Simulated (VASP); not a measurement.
# Ta2Se (P4/nmm) in VASP: further runs

Runs on Ta2Se. Level: r2SCAN+rVV10. Tasks: single point.

Everything below comes from runs of VASP 6.6.1. Logs are shortened: lines on timing, memory, paths and dates and some standing lists are left out, and cuts for length are marked.

### Step 1. The cell of the first run

It takes space group P4/nmm (No. 129, tetragonal). The conventional cell has a = 3.368 Å, b = 3.368 Å, c = 9.981 Å, α = 90.00°, β = 90.00°, γ = 90.00°. Ta (site symmetry 4mm) has 4 Se at 2.67 Å and 9 Ta at 2.89 to 3.37 Å within 3.5 Å. Within 3.7 Å of Ta (site symmetry 4mm) lie 13 Ta at 2.83 to 3.37 Å and 1 Se at 2.84 Å. Se (site symmetry 4mm) has 5 Ta at 2.67 to 2.84 Å and 4 Se at 3.37 Å within 3.5 Å.

### Step 2. Single point, r2SCAN+rVV10

The input, POSCAR:

```
Ta2Se
1.0
    3.3683362849      0.0000000000      0.0000000000
    0.0000000000      3.3683362849      0.0000000000
    0.0000000000      0.0000000000      9.9813968718
Ta Se
4 2
Direct
    0.5000000000      0.0000000000      0.7606635792
    0.0000000000      0.5000000000      0.2393364208
    0.5000000000      0.0000000000      0.0761205954
    0.0000000000      0.5000000000      0.9238794046
    0.5000000000      0.0000000000      0.3601905155
    0.0000000000      0.5000000000      0.6398094845
```

The input, INCAR.step1:

```
SYSTEM = Ta2Se
PREC = Accurate
ENCUT = 520
ISMEAR = 0
SIGMA = 0.1
LREAL = .FALSE.
LASPH = .TRUE.
NELM = 100
NBANDS = 37
GGA = PE
ALGO = Normal
EDIFF = 1E-4
LWAVE = .TRUE.
LCHARG = .FALSE.
```

The input, INCAR.step2:

```
SYSTEM = Ta2Se
PREC = Accurate
ENCUT = 520
EDIFF = 1E-6
ISMEAR = 0
SIGMA = 0.1
LREAL = .FALSE.
LASPH = .TRUE.
NELM = 100
ALGO = Normal
ISIF = 2
LWAVE = .FALSE.
LCHARG = .FALSE.
METAGGA = R2SCAN
LMIXTAU = .TRUE.
LUSE_VDW = .TRUE.
IVDW_NL = 2
BPARAM = 11.95
CPARAM = 0.0093
NBANDS = 37
ISTART = 1
```

The input, KPOINTS:

```
regular mesh
0
G
  10 10 4
  0 0 0
```

Potentials or basis: VASP PAW PBE potentials, release 64 (Ta_pv, Se).

Run with:

```
> cat potpaw_PBE.64/Ta_pv/POTCAR potpaw_PBE.64/Se/POTCAR > POTCAR
> cp INCAR.step1 INCAR
> mpirun -np 1 vasp_std > vasp.out
> cp INCAR.step2 INCAR
> mpirun -np 1 vasp_std > vasp.out
```

OUTCAR:

```text
SYSTEM = Ta2Se
   PREC = Accurate
   ENCUT = 520
   EDIFF = 1E-6
   ISMEAR = 0
   LREAL = .FALSE.
   LASPH = .TRUE.
   NELM = 100
   ISIF = 2
   METAGGA = R2SCAN
   IVDW_NL = 2
   BPARAM = 11.95
   ISTART = 1

 ion  position               nearest neighbor table
   1  0.500  0.000  0.761-   6 2.67   6 2.67   6 2.67   6 2.67   4 2.89   4 2.89   4 2.89   4 2.89
                             3 3.15
   2  0.000  0.500  0.239-   5 2.67   5 2.67   5 2.67   5 2.67   3 2.89   3 2.89   3 2.89   3 2.89
                             4 3.15
   3  0.500  0.000  0.076-   4 2.83   4 2.83   4 2.83   4 2.83   5 2.84   2 2.89   2 2.89   2 2.89
                             2 2.89   1 3.15
   4  0.000  0.500  0.924-   3 2.83   3 2.83   3 2.83   3 2.83   6 2.84   1 2.89   1 2.89   1 2.89
                             1 2.89   2 3.15
   5  0.500  0.000  0.360-   2 2.67   2 2.67   2 2.67   2 2.67   3 2.84
   6  0.000  0.500  0.640-   1 2.67   1 2.67   1 2.67   1 2.67   4 2.84

  LATTYP: Found a simple tetragonal cell.
 ALAT       =     3.3683362849
 C/A-ratio  =     2.9633017691

  Lattice vectors:

 A1 = (   3.3683362849,   0.0000000000,   0.0000000000)
 A2 = (   0.0000000000,   3.3683362849,   0.0000000000)
 A3 = (   0.0000000000,   0.0000000000,   9.9813968718)

Analysis of symmetry for initial positions (statically):
=====================================================================
 Subroutine PRICEL returns:
 Original cell was already a primitive cell.

 Routine SETGRP: Setting up the symmetry group for a
 simple tetragonal supercell.

 Subroutine GETGRP returns: Found 16 space group operations
 (whereof  8 operations were pure point group operations)
 out of a pool of 16 trial point group operations.

The static configuration has the point symmetry D_2d.
 The point group associated with its full space group is D_4h.

Analysis of symmetry for dynamics (positions and initial velocities):
=====================================================================
 Subroutine PRICEL returns:
 Original cell was already a primitive cell.

 Routine SETGRP: Setting up the symmetry group for a
 simple tetragonal supercell.

 Subroutine GETGRP returns: Found 16 space group operations
 (whereof  8 operations were pure point group operations)
 out of a pool of 16 trial point group operations.

The dynamic configuration has the point symmetry D_2d.
 The point group associated with its full space group is D_4h.

 Subroutine INISYM returns: Found 16 space group operations
 (whereof  8 operations are pure point group operations),
 and found     1 'primitive' translations

----------------------------------------------------------------------------------------

                                     Primitive cell

  volume of cell :     113.2458

  direct lattice vectors                    reciprocal lattice vectors
     3.368336285  0.000000000  0.000000000     0.296882471  0.000000000  0.000000000
     0.000000000  3.368336285  0.000000000     0.000000000  0.296882471  0.000000000
     0.000000000  0.000000000  9.981396872     0.000000000  0.000000000  0.100186378

  length of vectors
     3.368336285  3.368336285  9.981396872     0.296882471  0.296882471  0.100186378

  position of ions in fractional coordinates (direct lattice)
     0.500000000  0.000000000  0.760663579
     0.000000000  0.500000000  0.239336421
     0.500000000  0.000000000  0.076120595
     0.000000000  0.500000000  0.923879405
     0.500000000  0.000000000  0.360190516
     0.000000000  0.500000000  0.639809484

  ion indices of the primitive-cell ions
   primitive index   ion index
                 1           1
                 2           2
                 3           3
                 4           4
                 5           5
                 6           6

----------------------------------------------------------------------------------------

 KPOINTS: regular mesh

Automatic generation of k-mesh.
 Grid dimensions read from file:
 generate k-points for:   10   10    4

 Generating k-lattice:

  Cartesian coordinates                     Fractional coordinates (reciprocal lattice)
     0.029688247  0.000000000  0.000000000     0.100000000  0.000000000  0.000000000
     0.000000000  0.029688247  0.000000000     0.000000000  0.100000000  0.000000000
     0.000000000  0.000000000  0.025046595     0.000000000  0.000000000  0.250000000

  Length of vectors
     0.029688247  0.029688247  0.025046595

  Shift w.r.t. Gamma in fractional coordinates (k-lattice)
     0.000000000  0.000000000  0.000000000

 Subroutine IBZKPT returns following result:
 ===========================================

 Found     63 irreducible k-points:

 Following reciprocal coordinates:
            Coordinates               Weight
  0.000000  0.000000  0.000000      1.000000
  0.100000  0.000000  0.000000      4.000000
  0.200000  0.000000  0.000000      4.000000
  0.300000  0.000000  0.000000      4.000000
  0.400000  0.000000  0.000000      4.000000
  0.500000  0.000000  0.000000      2.000000
[... 16 lines left out ...]
  0.100000  0.000000  0.250000      8.000000
  0.200000  0.000000  0.250000      8.000000
 [... further k-points ...]
   k-points           NKPTS =     63   k-points in BZ     NKDIM =     63   number of bands    NBANDS=     37
   number of dos      NEDOS =    301   number of ions     NIONS =      6
   total plane-waves  NPLWV =  62720
   dimension x,y,z NGX =    28 NGY =   28 NGZ =   80
   dimension x,y,z NGXF=    56 NGYF=   56 NGZF=  160
   ions per type =               4   2
   NGX,Y,Z   is equivalent  to a cutoff of  13.82, 13.82, 13.32 a.u.
   NGXF,Y,Z  is equivalent  to a cutoff of  27.64, 27.64, 26.65 a.u.
 SYSTEM =  Ta2Se
   PREC   = accura    normal or accurate (medium, high low for compatibility)
   ISTART =      1    job   : 0-new  1-cont  2-samecut
   ICHARG =      0    charge: 1-file 2-atom 10-const
   ISPIN  =      1    spin polarized calculation?
   LNONCOLLINEAR =      F non collinear calculations
   LSORBIT =      F    spin-orbit coupling
   LASPH  =      T    aspherical Exc in radial PAW
   ENCUT  =  520.0 eV  38.22 Ry    6.18 a.u.   6.26  6.26 18.56*2*pi/ulx,y,z
   NELM   =    100;   NELMIN=  2; NELMDL=  0     # of ELM steps
   EDIFF  = 0.1E-05   stopping-criterion for ELM
   LREAL  =      F    real-space projection
   EDIFFG = 0.1E-04   stopping-criterion for IOM
   NSW    =      0    number of steps for IOM
   IBRION =     -1    ionic relax: 0-MD 1-quasi-New 2-CG
   NFREE  =      0    steps in history (QN), initial steepest desc. (CG)
   ISIF   =      2    stress and relaxation
   ISYM   =      2    0-nonsym 1-usesym 2-fastsym
   POTIM  = 0.5000    time-step for ionic-motion
   TEBEG  =    0.0;   TEEND  =   0.0 temperature during run
   PSTRESS=    0.0 pullay stress
   NELECT =      56.0000    total number of electrons
   NUPDOWN=      -1.0000    fix difference up-down
   EMIN   =  10.00;   EMAX   =-10.00  energy-range for DOS
   EFERMI =   0.00;   METHOD = LEGACY
   ISMEAR =     0;   SIGMA  =   0.10  broadening in eV -4-tet -1-fermi 0-gaus
   EFERMI_NEDOS =   21; number of points for ismear=-14 and -15
   IALGO  =     38    algorithm
   IMIX   =      4    mixing-type and parameters
     AMIX     =   0.40;   BMIX     =  1.00
     AMIX_MAG =   1.60;   BMIX_MAG =  1.00
  volume/ion in A,a.u.               =      18.87       127.37
  Fermi-wavevector in a.u.,A,eV,Ry     =   1.294584  2.446408 22.802639  1.675947
  Thomas-Fermi vector in A             =   2.426157
   LORBIT       =      0    0 simple, 1 ext, 2 COOP (PROOUT), +10 PAW based schemes
   METAGGA = R2SCAN    functional components
   LHFCALC =     F    Hartree Fock is set to
   AEXX    =    0.0000 exact exchange contribution
   IVDW_NL    =     2    kernel type
   BPARAM     =11.9500
   IVDW    =     0    specifies the selected vdW correction
   LEPSILON=     F    determine dielectric tensor
   LRPA    =     F    only Hartree local field effects (RPA)
 non-spin polarized calculation
 Gauss-broadening in eV      SIGMA  =   0.10
  energy-cutoff  :      520.00
  volume of cell :      113.25
 maximum number of plane-waves:      3076
 NGX is ok and might be reduce to    28
   NGX = 13   NGY = 13   NGZ = 37

 number of electron      55.9999998 magnetization

 Free energy of the ion-electron system (eV)
  ---------------------------------------------------
  ext. energy  EPLUGINS =         0.00000000
  ---------------------------------------------------
  free energy    TOTEN  =      -225.11403470 eV

  energy without entropy =     -225.09677358  energy(sigma->0) =     -225.10540414

 E-fermi :   6.2648     XC(G=0): -12.5982

 val. band max:        6.2536212114   @ k =   0.1000   0.0000   0.5000
 cond. band min:       6.2664141456   @ k =   0.3000   0.1000   0.0000
 fundamental gap:      0.0127929342
 Fermi energy:         6.2648278522

 k-point     1 :       0.0000    0.0000    0.0000
  band No.  band energies     occupation
      1     -30.0334      2.00000
      2     -30.0334      2.00000
      3     -30.0144      2.00000
      4     -30.0144      2.00000
      5     -29.9699      2.00000
      6     -29.9196      2.00000
[... 29 lines left out ...]
     36       8.7695      0.00000
     37       8.8469      0.00000

 k-point     2 :       0.1000    0.0000    0.0000
  band No.  band energies     occupation
      1     -30.0527      2.00000
      2     -30.0443      2.00000
      3     -30.0271      2.00000
      4     -30.0101      2.00000
      5     -29.9763      2.00000
      6     -29.9192      2.00000
[... 29 lines left out ...]
     36       9.0122      0.00000
     37       9.2861      0.00000

 k-point     3 :       0.2000    0.0000    0.0000
  band No.  band energies     occupation
      1     -30.1165      2.00000
      2     -30.1042      2.00000
      3     -30.0106      2.00000
      4     -29.9986      2.00000
      5     -29.9930      2.00000
      6     -29.9212      2.00000
[... 29 lines left out ...]
     36       8.9739      0.00000
     37       9.6066      0.00000

 k-point     4 :       0.3000    0.0000    0.0000
  band No.  band energies     occupation
      1     -30.1956      2.00000
      2     -30.1723      2.00000
      3     -30.0076      2.00000
      4     -29.9905      2.00000
      5     -29.9841      2.00000
      6     -29.9330      2.00000
[... 29 lines left out ...]
     36       9.7270      0.00000
     37       9.9727      0.00000
[... 683 lines left out ...]
      1     -30.0334      2.00000
      2     -30.0334      2.00000
      3     -30.0144      2.00000
      4     -30.0144      2.00000
      5     -29.9701      2.00000
      6     -29.9194      2.00000
[... 29 lines left out ...]
     36       8.8169      0.00000
     37       8.8486      0.00000

 k-point    23 :       0.1000    0.0000    0.2500
  band No.  band energies     occupation
      1     -30.0527      2.00000
      2     -30.0444      2.00000
      3     -30.0271      2.00000
      4     -30.0101      2.00000
      5     -29.9765      2.00000
      6     -29.9190      2.00000
[... 29 lines left out ...]
     36       8.8857      0.00000
     37       9.3875      0.00000

 k-point    24 :       0.2000    0.0000    0.2500
  band No.  band energies     occupation
      1     -30.1165      2.00000
      2     -30.1042      2.00000
      3     -30.0106      2.00000
      4     -29.9986      2.00000
      5     -29.9932      2.00000
      6     -29.9211      2.00000
[... 29 lines left out ...]
     36       9.1159      0.00000
     37       9.5944      0.00000

 [... further k-points ...]
[... 5 lines left out ...]
  --------------------------------------------------------------------------------------
  -------------------------------------------------------------------------------------
  Total        0.7719196      0.7719196      0.7276034      0.0000000      0.0000000      0.0000000
  in kB       10.9209498     10.9209498     10.2939744      0.0000000      0.0000000      0.0000000
  external PRESSURE =      10.7119580 kB  Pullay stress =       0.0000000 kB

 VOLUME and BASIS-vectors are now :
 -----------------------------------------------------------------------------
  energy-cutoff  :      520.00
  volume of cell :      113.25
      direct lattice vectors                 reciprocal lattice vectors
     3.368336285  0.000000000  0.000000000     0.296882471  0.000000000  0.000000000
     0.000000000  3.368336285  0.000000000     0.000000000  0.296882471  0.000000000
     0.000000000  0.000000000  9.981396872     0.000000000  0.000000000  0.100186378

 POSITION                                       TOTAL-FORCE (eV/Angst)
 -----------------------------------------------------------------------------------
      1.68417      0.00000      7.59249         0.000000     -0.000000     -0.015107
      0.00000      1.68417      2.38891        -0.000000      0.000000      0.015107
      1.68417      0.00000      0.75979        -0.000000      0.000000      0.004068
      0.00000      1.68417      9.22161        -0.000000      0.000000     -0.004068
      1.68417      0.00000      3.59520        -0.000000     -0.000000      0.077828
      0.00000      1.68417      6.38619         0.000000      0.000000     -0.077828
 -----------------------------------------------------------------------------------
    total drift:                                0.000000      0.000000      0.000000

  FREE ENERGIE OF THE ION-ELECTRON SYSTEM (eV)
  ---------------------------------------------------
  free  energy   TOTEN  =      -225.1140346960 eV

  energy  without entropy=     -225.0967735793  energy(sigma->0) =     -225.10540414
```

It took 24 min on 1 thread of Intel Xeon Platinum 8175M at 2.50GHz (Skylake/Cascade Lake), shared host; peak memory 0.62 GiB.

Results:

```
Free energy            : -225.1140 eV
Pressure               : 1.1 GPa
Largest force          : 0.078 eV/Å
Band gap on the k mesh : zero (bands 28 and 29 overlap by 0.39 eV)
```

Forces in eV/Å, atoms in the order of the input:
```
Ta   0.000  0.000 -0.015
Ta   0.000  0.000  0.015
Ta   0.000  0.000  0.004
Ta   0.000  0.000 -0.004
Se   0.000  0.000  0.078
Se   0.000  0.000 -0.078
```

Caveat: the PAW data sets were made with another functional, which shifts forces and pressure a little; spin-orbit coupling is left out, which moves the levels of the heavy elements.

[end of part 1 of 2]

The gap in the log of VASP goes by the Fermi energy; the results here count the filled bands.